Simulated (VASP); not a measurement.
# HfPt3 (Pm-3m) in VASP: single point with r2SCAN

Aim: the single point of HfPt3 with r2SCAN.

Everything below comes from runs of VASP 6.6.1. Logs are shortened: lines on timing, memory, paths and dates and some standing lists are left out, and cuts for length are marked.

### 1 The cell of the first run

It takes space group Pm-3m (No. 221, cubic). The conventional cell has a = 4.002 Å, b = 4.002 Å, c = 4.002 Å, α = 90.00°, β = 90.00°, γ = 90.00°. Within 3.7 Å of Hf (site symmetry m-3m) lie 12 Pt at 2.83 Å. Within 3.7 Å of Pt (site symmetry 4/mmm) lie 4 Hf at 2.83 Å and 8 Pt at 2.83 Å.

### 2 Single point, r2SCAN

The input, POSCAR:

```
HfPt3
1.0
    4.0024500600      0.0000000000      0.0000000000
    0.0000000000      4.0024500600      0.0000000000
    0.0000000000      0.0000000000      4.0024500600
Hf Pt
1 3
Direct
    0.0000000000      0.0000000000      0.0000000000
    0.5000000000      0.5000000000      0.0000000000
    0.5000000000      0.0000000000      0.5000000000
    0.0000000000      0.5000000000      0.5000000000
```

The input, INCAR.step1:

```
SYSTEM = HfPt3
  PREC = Accurate
  ENCUT = 550
  ISMEAR = 1
  SIGMA = 0.05
  LREAL = .False.
  LASPH = .True.
  NELM = 120
  NBANDS = 28
  GGA = PE
  ALGO = Normal
  EDIFF = 1E-5
  LWAVE = .True.
  LCHARG = .False.
  GGA_COMPAT = .False.
```

The input, INCAR.step2:

```
SYSTEM = HfPt3
  PREC = Accurate
  ENCUT = 550
  EDIFF = 1E-6
  ISMEAR = 1
  SIGMA = 0.05
  LREAL = .False.
  LASPH = .True.
  NELM = 120
  ALGO = Normal
  ISIF = 2
  LWAVE = .False.
  LCHARG = .False.
  METAGGA = R2SCAN
  LMIXTAU = .True.
  NBANDS = 28
  ISTART = 1
  GGA_COMPAT = .False.
```

The input, KPOINTS:

```
regular mesh
0
Gamma
  5 5 5
  0 0 0
```

Potentials or basis: VASP PAW PBE potentials, release 64 (Hf_pv, Pt).

Started as:

```sh
cat potpaw_PBE.64/Hf_pv/POTCAR potpaw_PBE.64/Pt/POTCAR > POTCAR
cp INCAR.step1 INCAR
mpirun -np 1 vasp_std > vasp.out
cp INCAR.step2 INCAR
mpirun -np 1 vasp_std > vasp.out
```

OUTCAR:

```text
SYSTEM = HfPt3
   PREC = Accurate
   ENCUT = 550
   EDIFF = 1E-6
   ISMEAR = 1
   LREAL = .False.
   LASPH = .True.
   NELM = 120
   ISIF = 2
   METAGGA = R2SCAN
   ISTART = 1

 ion  position               nearest neighbor table
   1  0.000  0.000  0.000-   2 2.83   3 2.83   4 2.83   3 2.83   4 2.83   2 2.83   4 2.83   4 2.83
                             2 2.83   3 2.83   3 2.83   2 2.83
   2  0.500  0.500  0.000-   1 2.83   3 2.83   4 2.83   3 2.83   4 2.83   1 2.83   3 2.83   3 2.83
                             1 2.83   4 2.83   4 2.83   1 2.83
   3  0.500  0.000  0.500-   1 2.83   2 2.83   4 2.83   1 2.83   2 2.83   2 2.83   4 2.83   2 2.83
                             1 2.83   4 2.83   1 2.83   4 2.83
   4  0.000  0.500  0.500-   1 2.83   2 2.83   3 2.83   1 2.83   2 2.83   1 2.83   3 2.83   1 2.83
                             2 2.83   3 2.83   2 2.83   3 2.83

  LATTYP: Found a simple cubic cell.
 ALAT       =     4.0024500600

  Lattice vectors:

 A1 = (   4.0024500600,   0.0000000000,   0.0000000000)
 A2 = (   0.0000000000,   4.0024500600,   0.0000000000)
 A3 = (   0.0000000000,   0.0000000000,   4.0024500600)

Analysis of symmetry for initial positions (statically):
=====================================================================
 Subroutine PRICEL returns:
 Original cell was already a primitive cell.

 Routine SETGRP: Setting up the symmetry group for a
 simple cubic supercell.

 Subroutine GETGRP returns: Found 48 space group operations
 (whereof 48 operations were pure point group operations)
 out of a pool of 48 trial point group operations.

The static configuration has the point symmetry O_h .

Analysis of symmetry for dynamics (positions and initial velocities):
=====================================================================
 Subroutine PRICEL returns:
 Original cell was already a primitive cell.

 Routine SETGRP: Setting up the symmetry group for a
 simple cubic supercell.

 Subroutine GETGRP returns: Found 48 space group operations
 (whereof 48 operations were pure point group operations)
 out of a pool of 48 trial point group operations.

The dynamic configuration has the point symmetry O_h .

 Subroutine INISYM returns: Found 48 space group operations
 (whereof 48 operations are pure point group operations),
 and found     1 'primitive' translations

----------------------------------------------------------------------------------------

                                     Primitive cell

  volume of cell :      64.1177

  direct lattice vectors                    reciprocal lattice vectors
     4.002450060  0.000000000  0.000000000     0.249846965  0.000000000  0.000000000
     0.000000000  4.002450060  0.000000000     0.000000000  0.249846965  0.000000000
     0.000000000  0.000000000  4.002450060     0.000000000  0.000000000  0.249846965

  length of vectors
     4.002450060  4.002450060  4.002450060     0.249846965  0.249846965  0.249846965

  position of ions in fractional coordinates (direct lattice)
     0.000000000  0.000000000  0.000000000
     0.500000000  0.500000000  0.000000000
     0.500000000  0.000000000  0.500000000
     0.000000000  0.500000000  0.500000000

  ion indices of the primitive-cell ions
   primitive index   ion index
                 1           1
                 2           2
                 3           3
                 4           4

----------------------------------------------------------------------------------------

 KPOINTS: regular mesh

Automatic generation of k-mesh.
 Grid dimensions read from file:
 generate k-points for:    5    5    5

 Generating k-lattice:

  Cartesian coordinates                     Fractional coordinates (reciprocal lattice)
     0.049969393  0.000000000  0.000000000     0.200000000  0.000000000  0.000000000
     0.000000000  0.049969393  0.000000000     0.000000000  0.200000000  0.000000000
     0.000000000  0.000000000  0.049969393     0.000000000  0.000000000  0.200000000

  Length of vectors
     0.049969393  0.049969393  0.049969393

  Shift w.r.t. Gamma in fractional coordinates (k-lattice)
     0.000000000  0.000000000  0.000000000

 Subroutine IBZKPT returns following result:
 ===========================================

 Found     10 irreducible k-points:

 Following reciprocal coordinates:
            Coordinates               Weight
  0.000000  0.000000  0.000000      1.000000
  0.200000  0.000000  0.000000      6.000000
  0.400000  0.000000  0.000000      6.000000
  0.200000  0.200000  0.000000     12.000000
  0.400000  0.200000  0.000000     24.000000
  0.400000  0.400000  0.000000     12.000000
  0.200000  0.200000  0.200000      8.000000
  0.400000  0.200000  0.200000     24.000000
  0.400000  0.400000  0.200000     24.000000
  0.400000  0.400000  0.400000      8.000000
   k-points           NKPTS =     10   k-points in BZ     NKDIM =     10   number of bands    NBANDS=     28
   number of dos      NEDOS =    301   number of ions     NIONS =      4
   total plane-waves  NPLWV =  32768
   dimension x,y,z NGX =    32 NGY =   32 NGZ =   32
   dimension x,y,z NGXF=    64 NGYF=   64 NGZF=   64
   ions per type =               1   3
   NGX,Y,Z   is equivalent  to a cutoff of  13.29, 13.29, 13.29 a.u.
   NGXF,Y,Z  is equivalent  to a cutoff of  26.58, 26.58, 26.58 a.u.
 SYSTEM =  HfPt3
   PREC   = accura    normal or accurate (medium, high low for compatibility)
   ISTART =      1    job   : 0-new  1-cont  2-samecut
   ICHARG =      0    charge: 1-file 2-atom 10-const
   ISPIN  =      1    spin polarized calculation?
   LNONCOLLINEAR =      F non collinear calculations
   LSORBIT =      F    spin-orbit coupling
   LASPH  =      T    aspherical Exc in radial PAW
   ENCUT  =  550.0 eV  40.42 Ry    6.36 a.u.   7.65  7.65  7.65*2*pi/ulx,y,z
   NELM   =    120;   NELMIN=  2; NELMDL=  0     # of ELM steps
   EDIFF  = 0.1E-05   stopping-criterion for ELM
   LREAL  =      F    real-space projection
[... 7 lines left out ...]
   TEBEG  =    0.0;   TEEND  =   0.0 temperature during run
   PSTRESS=    0.0 pullay stress
   NELECT =      40.0000    total number of electrons
   NUPDOWN=      -1.0000    fix difference up-down
   EMIN   =  10.00;   EMAX   =-10.00  energy-range for DOS
   EFERMI =   0.00;   METHOD = LEGACY
   ISMEAR =     1;   SIGMA  =   0.05  broadening in eV -4-tet -1-fermi 0-gaus
   EFERMI_NEDOS =   21; number of points for ismear=-14 and -15
   IALGO  =     38    algorithm
   IMIX   =      4    mixing-type and parameters
     AMIX     =   0.40;   BMIX     =  1.00
     AMIX_MAG =   1.60;   BMIX_MAG =  1.00
  volume/ion in A,a.u.               =      16.03       108.17
  Fermi-wavevector in a.u.,A,eV,Ry     =   1.398843  2.643430 26.623351  1.956761
  Thomas-Fermi vector in A             =   2.521961
   LORBIT       =      0    0 simple, 1 ext, 2 COOP (PROOUT), +10 PAW based schemes
   METAGGA = R2SCAN    functional components
   LHFCALC =     F    Hartree Fock is set to
   AEXX    =    0.0000 exact exchange contribution
   IVDW    =     0    specifies the selected vdW correction
   LEPSILON=     F    determine dielectric tensor
   LRPA    =     F    only Hartree local field effects (RPA)
 non-spin polarized calculation
 Methfessel and Paxton  Order N= 1 SIGMA  =   0.05
  energy-cutoff  :      550.00
  volume of cell :       64.12
 maximum number of plane-waves:      1887
 NGX is ok and might be reduce to    32
   NGX = 15   NGY = 15   NGZ = 15

 number of electron      40.0000011 magnetization

 Free energy of the ion-electron system (eV)
  ---------------------------------------------------
  ext. energy  EPLUGINS =         0.00000000
  ---------------------------------------------------
  free energy    TOTEN  =      -204.32153265 eV

  energy without entropy =     -204.32131875  energy(sigma->0) =     -204.32146135

 E-fermi :  10.6471     XC(G=0): -14.1942

 val. band max:        9.9094936442   @ k =   0.4000   0.0000   0.0000
 cond. band min:      10.6791740971   @ k =   0.4000   0.4000   0.4000
 fundamental gap:      0.7696804529
 Fermi energy:        10.6471320402

 k-point     1 :       0.0000    0.0000    0.0000
  band No.  band energies     occupation
      1     -22.6495      2.00000
      2     -22.6495      2.00000
      3     -22.6495      2.00000
      4      -0.3977      2.00000
      5       2.7555      2.00000
      6       2.7555      2.00000
[... 20 lines left out ...]
     27      14.9945      0.00000
     28      19.9435      0.00000

 k-point     2 :       0.2000    0.0000    0.0000
  band No.  band energies     occupation
      1     -22.6712      2.00000
      2     -22.6525      2.00000
      3     -22.6525      2.00000
      4       0.1625      2.00000
      5       2.9772      2.00000
      6       3.1898      2.00000
[... 20 lines left out ...]
     27      15.6629      0.00000
     28      17.4478      0.00000

 k-point     3 :       0.4000    0.0000    0.0000
  band No.  band energies     occupation
      1     -22.7061      2.00000
      2     -22.6573      2.00000
      3     -22.6573      2.00000
      4       1.6376      2.00000
      5       3.0260      2.00000
      6       3.9566      2.00000
[... 20 lines left out ...]
     27      17.8475      0.00000
     28      17.8475      0.00000

 k-point     4 :       0.2000    0.2000    0.0000
  band No.  band energies     occupation
      1     -22.6766      2.00000
      2     -22.6658      2.00000
      3     -22.6553      2.00000
      4       0.6793      2.00000
      5       3.3496      2.00000
      6       3.4025      2.00000
[... 144 lines left out ...]
     27      16.5729      0.00000
     28      16.9508      0.00000

 k-point     9 :       0.4000    0.4000    0.2000
  band No.  band energies     occupation
      1     -22.6918      2.00000
      2     -22.6867      2.00000
      3     -22.6695      2.00000
      4       2.7619      2.00000
      5       3.4362      2.00000
      6       3.5914      2.00000
[... 20 lines left out ...]
     27      15.4522      0.00000
     28      17.7534      0.00000

 k-point    10 :       0.4000    0.4000    0.4000
  band No.  band energies     occupation
      1     -22.6848      2.00000
      2     -22.6787      2.00000
      3     -22.6787      2.00000
      4       2.5470      2.00000
      5       2.8679      2.00000
      6       2.8679      2.00000
[... 20 lines left out ...]
     27      14.4915      0.00000
     28      18.0995      0.00000

------------------------ aborting loop because EDIFF is reached ----------------------------------------

  FORCE on cell =-STRESS in cart. coord.  units (eV):
  Direction    XX          YY          ZZ          XY          YZ          ZX
  --------------------------------------------------------------------------------------
  -------------------------------------------------------------------------------------
  Total        0.0981415      0.0981415      0.0981415     -0.0000000     -0.0000000      0.0000000
  in kB        2.4523666      2.4523666      2.4523666     -0.0000000     -0.0000000      0.0000000
  external PRESSURE =       2.4523666 kB  Pullay stress =       0.0000000 kB

 VOLUME and BASIS-vectors are now :
 -----------------------------------------------------------------------------
  energy-cutoff  :      550.00
  volume of cell :       64.12
      direct lattice vectors                 reciprocal lattice vectors
     4.002450060  0.000000000  0.000000000     0.249846965  0.000000000  0.000000000
     0.000000000  4.002450060  0.000000000     0.000000000  0.249846965  0.000000000
     0.000000000  0.000000000  4.002450060     0.000000000  0.000000000  0.249846965

 POSITION                                       TOTAL-FORCE (eV/Angst)
 -----------------------------------------------------------------------------------
      0.00000      0.00000      0.00000         0.000000      0.000000      0.000000
      2.00123      2.00123      0.00000         0.000000      0.000000      0.000000
      2.00123      0.00000      2.00123         0.000000      0.000000      0.000000
      0.00000      2.00123      2.00123         0.000000      0.000000      0.000000
 -----------------------------------------------------------------------------------
    total drift:                                0.000000     -0.000000     -0.000000

  FREE ENERGIE OF THE ION-ELECTRON SYSTEM (eV)
  ---------------------------------------------------
  free  energy   TOTEN  =      -204.3215326536 eV

  energy  without entropy=     -204.3213187540  energy(sigma->0) =     -204.32146135
```

Wall time 2.3 min (1 thread of Intel Xeon 8259CL, shared host); peak memory 0.19 GiB.

Results:

| Item | Value |
| --- | --- |
| Free energy | -204.3215 eV |
| Pressure | 0.2 GPa |
| Band gap on the k mesh | zero (bands 20 and 21 overlap by 1.11 eV) |

Caveat: the PAW data sets were made with another functional, which shifts forces and pressure a little; spin-orbit coupling is left out, which moves the levels of the heavy elements.

The gap in the log of VASP goes by the Fermi energy; the results here count the filled bands.